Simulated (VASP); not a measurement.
# LuHg (R-3m) in VASP: a series of runs, part 2 of 2

VASP 6.6.1. Earlier steps stand in the parts before.

## 3. Electric field gradients, LDA (equal xy, yz and zx shear strains of +1 %)

File INCAR:

```
  ALGO = Normal
  EDIFF = 1E-8
  ENCUT = 520
  GGA = CA
  ISIF = 2
  ISMEAR = -1
  LASPH = True
  LCHARG = False
  LEFG = True
  LREAL = False
  LWAVE = False
  NBANDS = 26
  NELM = 60
  PREC = Accurate
  SIGMA = 0.05
```

File KPOINTS:

```
k-points
0
Gamma
  10 10 10
```

File POSCAR:

```
LuHg
1.0
    3.6070000000      0.0180350000      0.0180350000
    0.0180350000      3.6070000000      0.0180350000
    0.0180350000      0.0180350000      3.6070000000
Lu Hg
1 1
Direct
    0.5000000000      0.5000000000      0.5000000000
    0.0000000000      0.0000000000      0.0000000000
```

Potentials or basis: VASP PAW PBE potentials, release 64 (Lu, Hg).

Started as:

```console
> cat potpaw_PBE.64/Lu/POTCAR potpaw_PBE.64/Hg/POTCAR > POTCAR
> mpirun -np 1 vasp_std > vasp.out
```

OUTCAR:

```text
EDIFF = 1E-8
   ENCUT = 520
   GGA = CA
   ISIF = 2
   ISMEAR = -1
   LASPH = True
   LREAL = False
   NELM = 60
   PREC = Accurate

 ion  position               nearest neighbor table
   1  0.500  0.500  0.500-   2 3.11   2 3.11   2 3.11   2 3.11   2 3.11   2 3.11   2 3.15   2 3.15

   2  0.000  0.000  0.000-   1 3.11   1 3.11   1 3.11   1 3.11   1 3.11   1 3.11   1 3.15   1 3.15

  LATTYP: Found a trigonal (rhomboedric) cell.
 ALAT       =     3.6070901739
 COS(alpha) =     0.0100244988

  Lattice vectors:

 A1 = (   3.6070000000,   0.0180350000,   0.0180350000)
 A2 = (   0.0180350000,   3.6070000000,   0.0180350000)
 A3 = (   0.0180350000,   0.0180350000,   3.6070000000)

Analysis of symmetry for initial positions (statically):
=====================================================================
 Subroutine PRICEL returns:
 Original cell was already a primitive cell.

 Routine SETGRP: Setting up the symmetry group for a
 trigonal (rhombohedral) supercell.

 Subroutine GETGRP returns: Found 12 space group operations
 (whereof 12 operations were pure point group operations)
 out of a pool of 12 trial point group operations.

The static configuration has the point symmetry D_3d.

Analysis of symmetry for dynamics (positions and initial velocities):
=====================================================================
 Subroutine PRICEL returns:
 Original cell was already a primitive cell.

 Routine SETGRP: Setting up the symmetry group for a
 trigonal (rhombohedral) supercell.

 Subroutine GETGRP returns: Found 12 space group operations
 (whereof 12 operations were pure point group operations)
 out of a pool of 12 trial point group operations.

The dynamic configuration has the point symmetry D_3d.

 Subroutine INISYM returns: Found 12 space group operations
 (whereof 12 operations are pure point group operations),
 and found     1 'primitive' translations

----------------------------------------------------------------------------------------

                                     Primitive cell

  volume of cell :      46.9252

  direct lattice vectors                    reciprocal lattice vectors
     3.607000000  0.018035000  0.018035000     0.277252496 -0.001379366 -0.001379366
     0.018035000  3.607000000  0.018035000    -0.001379366  0.277252496 -0.001379366
     0.018035000  0.018035000  3.607000000    -0.001379366 -0.001379366  0.277252496

  length of vectors
     3.607090174  3.607090174  3.607090174     0.277259359  0.277259359  0.277259359

  position of ions in fractional coordinates (direct lattice)
     0.500000000  0.500000000  0.500000000
     0.000000000  0.000000000  0.000000000

  ion indices of the primitive-cell ions
   primitive index   ion index
                 1           1
                 2           2

----------------------------------------------------------------------------------------

 KPOINTS: k-points

Automatic generation of k-mesh.
 Grid dimensions read from file:
 generate k-points for:   10   10   10

[... 68 lines left out ...]
   NFREE  =      0    steps in history (QN), initial steepest desc. (CG)
   ISIF   =      2    stress and relaxation
   ISYM   =      2    0-nonsym 1-usesym 2-fastsym
   POTIM  = 0.5000    time-step for ionic-motion
   TEBEG  =    0.0;   TEEND  =   0.0 temperature during run
   PSTRESS=    0.0 pullay stress
   NELECT =      37.0000    total number of electrons
   NUPDOWN=      -1.0000    fix difference up-down
   EMIN   =  10.00;   EMAX   =-10.00  energy-range for DOS
   EFERMI =   0.00;   METHOD = LEGACY
   ISMEAR =    -1;   SIGMA  =   0.05  broadening in eV -4-tet -1-fermi 0-gaus
   EFERMI_NEDOS =   21; number of points for ismear=-14 and -15
   IALGO  =     38    algorithm
   IMIX   =      4    mixing-type and parameters
     AMIX     =   0.40;   BMIX     =  1.00
     AMIX_MAG =   1.60;   BMIX_MAG =  1.00
  volume/ion in A,a.u.               =      23.46       158.33
  Fermi-wavevector in a.u.,A,eV,Ry     =   1.512424  2.858066 31.122305  2.287425
  Thomas-Fermi vector in A             =   2.622350
   LORBIT       =      0    0 simple, 1 ext, 2 COOP (PROOUT), +10 PAW based schemes
   GGA     = CA    functional components
   LHFCALC =     F    Hartree Fock is set to
   AEXX    =    0.0000 exact exchange contribution
   IVDW    =     0    specifies the selected vdW correction
   LEPSILON=     F    determine dielectric tensor
   LRPA    =     F    only Hartree local field effects (RPA)
 non-spin polarized calculation
  energy-cutoff  :      520.00
  volume of cell :       46.93
 maximum number of plane-waves:      1285
   NGX = 13   NGY = 13   NGZ = 13

 number of electron      37.0000005 magnetization

 Free energy of the ion-electron system (eV)
  ---------------------------------------------------
  ext. energy  EPLUGINS =         0.00000000
  ---------------------------------------------------
  free energy    TOTEN  =        -7.29670778 eV

  energy without entropy =       -7.28512403  energy(sigma->0) =       -7.29091590

 E-fermi :   3.3385     XC(G=0): -11.6974

 val. band max:        3.3287170962   @ k =  -0.2000   0.2000   0.0000
 cond. band min:       3.3460811085   @ k =  -0.2000   0.2000   0.1000
 fundamental gap:      0.0173640123
 Fermi energy:         3.3384866175

 k-point     1 :       0.0000    0.0000    0.0000
  band No.  band energies     occupation
      1     -53.2498      2.00000
      2     -24.0272      2.00000
      3     -24.0272      2.00000
      4     -24.0253      2.00000
      5      -5.4840      2.00000
      6      -4.6669      2.00000
[... 685 lines left out ...]
     25      10.9704      0.00000
     26      12.8053      0.00000

 [... further k-points ...]

------------------------ aborting loop because EDIFF is reached ----------------------------------------

  FORCE on cell =-STRESS in cart. coord.  units (eV):
  Direction    XX          YY          ZZ          XY          YZ          ZX
  --------------------------------------------------------------------------------------
  -------------------------------------------------------------------------------------
  Total       -1.0555938     -1.0555938     -1.0555938     -0.1222328     -0.1222328     -0.1222328
  in kB      -36.0413835    -36.0413835    -36.0413835     -4.1734225     -4.1734225     -4.1734225
  external PRESSURE =     -36.0413835 kB  Pullay stress =       0.0000000 kB

 VOLUME and BASIS-vectors are now :
 -----------------------------------------------------------------------------
  energy-cutoff  :      520.00
  volume of cell :       46.93
      direct lattice vectors                 reciprocal lattice vectors
     3.607000000  0.018035000  0.018035000     0.277252496 -0.001379366 -0.001379366
     0.018035000  3.607000000  0.018035000    -0.001379366  0.277252496 -0.001379366
     0.018035000  0.018035000  3.607000000    -0.001379366 -0.001379366  0.277252496

 POSITION                                       TOTAL-FORCE (eV/Angst)
 -----------------------------------------------------------------------------------
      1.82153      1.82153      1.82154        -0.000000      0.000000      0.000000
      0.00000      0.00000      0.00000         0.000000     -0.000000     -0.000000
 -----------------------------------------------------------------------------------
    total drift:                                0.000000      0.000000      0.000000

  FREE ENERGIE OF THE ION-ELECTRON SYSTEM (eV)
  ---------------------------------------------------
  free  energy   TOTEN  =        -7.2967077803 eV

  energy  without entropy=       -7.2851240284  energy(sigma->0) =       -7.29091590

 Electric field gradients (V/A^2)
---------------------------------------------------------------------
 ion       V_xx      V_yy      V_zz      V_xy      V_xz      V_yz
---------------------------------------------------------------------
   1       0.000     0.000     0.000     6.232     6.232     6.232
   2      -0.000    -0.000    -0.000     3.944     3.944     3.944
---------------------------------------------------------------------

 Electric field gradients after diagonalization (V/A^2)
 (convention: |V_zz| > |V_xx| > |V_yy|)
----------------------------------------------------------------------
 ion       V_xx      V_yy      V_zz     asymmetry (V_yy - V_xx)/ V_zz
----------------------------------------------------------------------
   1      -6.232    -6.232    12.464       0.000
   2      -3.944    -3.944     7.888       0.000
----------------------------------------------------------------------

           NMR quadrupolar parameters

 Cq : quadrupolar parameter    Cq=e*Q*V_zz/h
 eta: asymmetry parameters     (V_yy - V_xx)/ V_zz
 Q  : nuclear electric quadrupole moment in mb (millibarn)
----------------------------------------------------------------------
 ion       Cq(MHz)       eta       Q (mb)
----------------------------------------------------------------------
   1       0.030       0.000       1.000
   2       0.019       0.000       1.000
----------------------------------------------------------------------
```

OSZICAR:

```text
N       E                     dE             d eps       ncg     rms          rms(c)
DAV:   1     0.214821977062E+03    0.21482E+03   -0.15837E+04  8182   0.457E+03
DAV:   2     0.117628398180E+02   -0.20306E+03   -0.19524E+03  6658   0.513E+02
DAV:   3    -0.703043583041E+01   -0.18793E+02   -0.18438E+02  7894   0.108E+02
DAV:   4    -0.783637120138E+01   -0.80594E+00   -0.79513E+00  8322   0.169E+01
DAV:   5    -0.786058303276E+01   -0.24212E-01   -0.24175E-01  7726   0.271E+00    0.627E+00
DAV:   6    -0.734610461290E+01    0.51448E+00   -0.14081E+00  7838   0.122E+01    0.336E+00
DAV:   7    -0.730960106762E+01    0.36504E-01   -0.12158E-01  8280   0.431E+00    0.165E+00
DAV:   8    -0.729677653257E+01    0.12825E-01   -0.23971E-02  9072   0.128E+00    0.141E-01
DAV:   9    -0.729668271514E+01    0.93817E-04   -0.12752E-03  8812   0.627E-01    0.923E-02
DAV:  10    -0.729670717911E+01   -0.24464E-04   -0.13318E-04  8680   0.110E-01    0.234E-02
DAV:  11    -0.729670797937E+01   -0.80026E-06   -0.15995E-05  7122   0.313E-02    0.515E-03
DAV:  12    -0.729670778788E+01    0.19150E-06   -0.78200E-07  8466   0.137E-02    0.221E-03
DAV:  13    -0.729670777817E+01    0.97025E-08   -0.19112E-07 10396   0.570E-03    0.606E-04
DAV:  14    -0.729670778033E+01   -0.21573E-08   -0.71846E-09  4268   0.718E-04
   1 F= -.72967078E+01 E0= -.72909159E+01  d E =-.115838E-01
```

stdout:

```text
POSCAR found type information on POSCAR LuHg
 POSCAR found :  2 types and       2 ions
 scaLAPACK will be used
 -----------------------------------------------------------------------------
|                                                                             |
|                                                                             |
|     You enforced a specific xc type in the INCAR file but a different       |
|     I HOPE YOU KNOW WHAT YOU ARE DOING!                                     |
|                                                                             |
 -----------------------------------------------------------------------------

 LDA part: xc-table for (Slater(with rela. corr.)+CA(PZ))
 , standard interpolation
 POSCAR, INCAR and KPOINTS ok, starting setup
 FFT: planning ... GRIDC
 FFT: planning ... GRID_SOFT
 FFT: planning ... GRID
 WAVECAR not read
 entering main loop
ion   1

ion   2
```

It took 3.7 min on 1 thread of Intel Xeon 8259CL, shared host; peak memory 0.27 GiB.

Results:

```yaml
Free_energy: -7.2967 eV
Pressure: -3.6 GPa
Band_gap_on_the_k_mesh: zero (an odd number of electrons rules out a gap without spin polarisation)
Largest_electric_field_gradient_by_atom: Lu +12.5; Hg +7.9 V/Å²
```

Stress tensor (GPa, compression positive):
```
-3.60 -0.42 -0.42
-0.42 -3.60 -0.42
-0.42 -0.42 -3.60
```

Levels at points of the mesh, in eV from the Fermi level:
```tsv
k point	band 16	band 17	band 18	band 19	band 20	band 21
(0.00, 0.00, 0.00)	-5.62	-5.60	0.40	0.40	4.30	4.33
(0.50, 0.00, 0.00)	-5.54	-5.11	-4.51	0.07	1.14	1.21
(0.50, 0.50, 0.00)	-5.59	-4.63	-0.90	-0.80	0.30	3.25
(0.50, 0.50, 0.50)	-5.59	-2.14	-2.08	-2.08	-1.67	5.23
```

Electric field gradients, principal values (V/Å²):
```tsv
atom	least	middle	greatest (by size)
1 Lu	-6.232	-6.232	12.464
2 Hg	-3.944	-3.944	7.888
```

Caveat: the cell differs from its parent crystal (equal xy, yz and zx shear strains of +1 %); the cell stands under tension; without QUAD_EFG the Cq values of the log hold for a quadrupole moment of 1 mb, not for the nuclei; the PAW data sets were made with another functional, which shifts forces and pressure a little; spin-orbit coupling is left out, which moves the levels of the heavy elements.

## 4. Electric field gradients, LDA (equal xy, yz and zx shear strains of +2 %)

File INCAR:

```
SYSTEM = LuHg
ALGO     = Normal         ! electronic algorithm
EDIFF    = 1E-8           ! SCF threshold, eV
ENCUT    = 520            ! plane-wave cutoff, eV
GGA      = CA             ! functional
ISIF     = 2              ! what is computed and relaxed
ISMEAR   = -1             ! smearing method
LASPH    = .True.         ! aspherical terms in the spheres
LCHARG   = .False.        ! write CHGCAR
LEFG     = .True.       
LREAL    = .False.        ! projectors in reciprocal space
LWAVE    = .False.        ! write WAVECAR
NBANDS   = 26             ! bands
NELM     = 80             ! most SCF steps
PREC     = Accurate       ! precision mode
SIGMA    = 0.05           ! smearing width, eV
```

File KPOINTS:

```
k-points
0
Gamma
  10 10 10
  0 0 0
```

File POSCAR:

```
LuHg
1.0
    3.6070000000      0.0360700000      0.0360700000
    0.0360700000      3.6070000000      0.0360700000
    0.0360700000      0.0360700000      3.6070000000
Lu Hg
1 1
Direct
    0.5000000000      0.5000000000      0.5000000000
    0.0000000000      0.0000000000      0.0000000000
```

Potentials or basis: VASP PAW PBE potentials, release 64 (Lu, Hg).

Started as:

```console
> cat potpaw_PBE.64/Lu/POTCAR potpaw_PBE.64/Hg/POTCAR > POTCAR
> mpirun -np 1 vasp_std > vasp.out
```

OUTCAR:

```text
SYSTEM = LuHg
   EDIFF = 1E-8
   ENCUT = 520
   GGA = CA
   ISIF = 2
   ISMEAR = -1
   LASPH = .True.
   LREAL = .False.
   NELM = 80
   PREC = Accurate

 ion  position               nearest neighbor table
   1  0.500  0.500  0.500-   2 3.10   2 3.10   2 3.10   2 3.10   2 3.10   2 3.10   2 3.19   2 3.19

   2  0.000  0.000  0.000-   1 3.10   1 3.10   1 3.10   1 3.10   1 3.10   1 3.10   1 3.19   1 3.19

  LATTYP: Found a trigonal (rhomboedric) cell.
 ALAT       =     3.6073606820
 COS(alpha) =     0.0200959808

[... 911 lines left out ...]
  ---------------------------------------------------
  free  energy   TOTEN  =        -7.2915934535 eV

  energy  without entropy=       -7.2800043257  energy(sigma->0) =       -7.28579889

 Electric field gradients (V/A^2)
---------------------------------------------------------------------
 ion       V_xx      V_yy      V_zz      V_xy      V_xz      V_yz
---------------------------------------------------------------------
   1       0.000     0.000    -0.000    12.541    12.541    12.541
   2       0.000    -0.000    -0.000     8.464     8.464     8.464
---------------------------------------------------------------------

 Electric field gradients after diagonalization (V/A^2)
 (convention: |V_zz| > |V_xx| > |V_yy|)
----------------------------------------------------------------------
 ion       V_xx      V_yy      V_zz     asymmetry (V_yy - V_xx)/ V_zz
----------------------------------------------------------------------
   1     -12.541   -12.541    25.083       0.000
   2      -8.464    -8.464    16.928       0.000
----------------------------------------------------------------------

           NMR quadrupolar parameters

 Cq : quadrupolar parameter    Cq=e*Q*V_zz/h
 eta: asymmetry parameters     (V_yy - V_xx)/ V_zz
 Q  : nuclear electric quadrupole moment in mb (millibarn)
----------------------------------------------------------------------
 ion       Cq(MHz)       eta       Q (mb)
----------------------------------------------------------------------
   1       0.061       0.000       1.000
   2       0.041       0.000       1.000
----------------------------------------------------------------------
```

OSZICAR:

```text
N       E                     dE             d eps       ncg     rms          rms(c)
DAV:   1     0.214938361095E+03    0.21494E+03   -0.15805E+04  8188   0.451E+03
DAV:   2     0.116674409189E+02   -0.20327E+03   -0.19482E+03  6608   0.519E+02
DAV:   3    -0.700301725358E+01   -0.18670E+02   -0.18333E+02  7956   0.108E+02
DAV:   4    -0.783323667036E+01   -0.83022E+00   -0.81774E+00  8384   0.169E+01
DAV:   5    -0.785574964122E+01   -0.22513E-01   -0.22443E-01  7570   0.260E+00    0.627E+00
DAV:   6    -0.734099125097E+01    0.51476E+00   -0.14110E+00  7826   0.122E+01    0.335E+00
DAV:   7    -0.730447796888E+01    0.36513E-01   -0.12057E-01  8324   0.431E+00    0.165E+00
DAV:   8    -0.729166164908E+01    0.12816E-01   -0.23759E-02  9110   0.128E+00    0.141E-01
DAV:   9    -0.729156853497E+01    0.93114E-04   -0.12914E-03  8814   0.635E-01    0.917E-02
DAV:  10    -0.729159272533E+01   -0.24190E-04   -0.13320E-04  8768   0.113E-01    0.236E-02
DAV:  11    -0.729159365556E+01   -0.93023E-06   -0.16107E-05  6990   0.306E-02    0.517E-03
DAV:  12    -0.729159345418E+01    0.20138E-06   -0.78747E-07  8414   0.140E-02    0.220E-03
DAV:  13    -0.729159345154E+01    0.26430E-08   -0.19533E-07 10332   0.621E-03    0.602E-04
DAV:  14    -0.729159345353E+01   -0.19954E-08   -0.75538E-09  4380   0.798E-04
   1 F= -.72915935E+01 E0= -.72857989E+01  d E =-.115891E-01
```

stdout:

```text
POSCAR found type information on POSCAR LuHg
 POSCAR found :  2 types and       2 ions
 scaLAPACK will be used
 -----------------------------------------------------------------------------
|                                                                             |
|                                                                             |
|     You enforced a specific xc type in the INCAR file but a different       |
|     I HOPE YOU KNOW WHAT YOU ARE DOING!                                     |
|                                                                             |
 -----------------------------------------------------------------------------

 LDA part: xc-table for (Slater(with rela. corr.)+CA(PZ))
 , standard interpolation
 POSCAR, INCAR and KPOINTS ok, starting setup
 FFT: planning ... GRIDC
 FFT: planning ... GRID_SOFT
 FFT: planning ... GRID
 WAVECAR not read
 entering main loop
ion   1

ion   2
```

It took 3.4 min on 1 thread of Intel Xeon 8259CL, shared host; peak memory 0.26 GiB.

What came out:

- Free energy: -7.2916 eV
- Pressure: -3.5 GPa
- Band gap on the k mesh: zero (an odd number of electrons rules out a gap without spin polarisation)
- Largest electric field gradient by atom: Lu +25.1; Hg +16.9 V/Å²

Stress tensor (GPa, compression positive):
```
-3.53 -0.80 -0.80
-0.80 -3.53 -0.80
-0.80 -0.80 -3.53
```

Electric field gradients, principal values (V/Å²):
```
atom    least   middle  greatest (by size)
1 Lu  -12.541  -12.541              25.083
2 Hg   -8.464   -8.464              16.928
```

Caveat: the cell differs from its parent crystal (equal xy, yz and zx shear strains of +2 %); the cell stands under tension; without QUAD_EFG the Cq values of the log hold for a quadrupole moment of 1 mb, not for the nuclei; the PAW data sets were made with another functional, which shifts forces and pressure a little; spin-orbit coupling is left out, which moves the levels of the heavy elements.

## 5. The runs side by side

```csv
cell,gap on the mesh (eV),pressure (GPa)
"a = 3.607 Å, angles 90.6°, 2 atoms",none,-3.6
"a = 3.607 Å, angles 89.4°, 2 atoms",none,-3.6
"a = 3.607 Å, angles 88.8°, 2 atoms",none,-3.5
```

Alike in all rows: task electric field gradients; level LDA; potentials or basis VASP PAW PBE potentials, release 64 (Lu, Hg); no spin polarisation; k mesh 10 × 10 × 10; cutoff (eV) 520; smearing fermi-dirac 0.05 eV.

Caveats: the cell stands under tension; the PAW data sets were made with another functional, which shifts forces and pressure a little; spin-orbit coupling is left out, which moves the levels of the heavy elements.

Absolute energies hang on the potentials; compare differences alone.
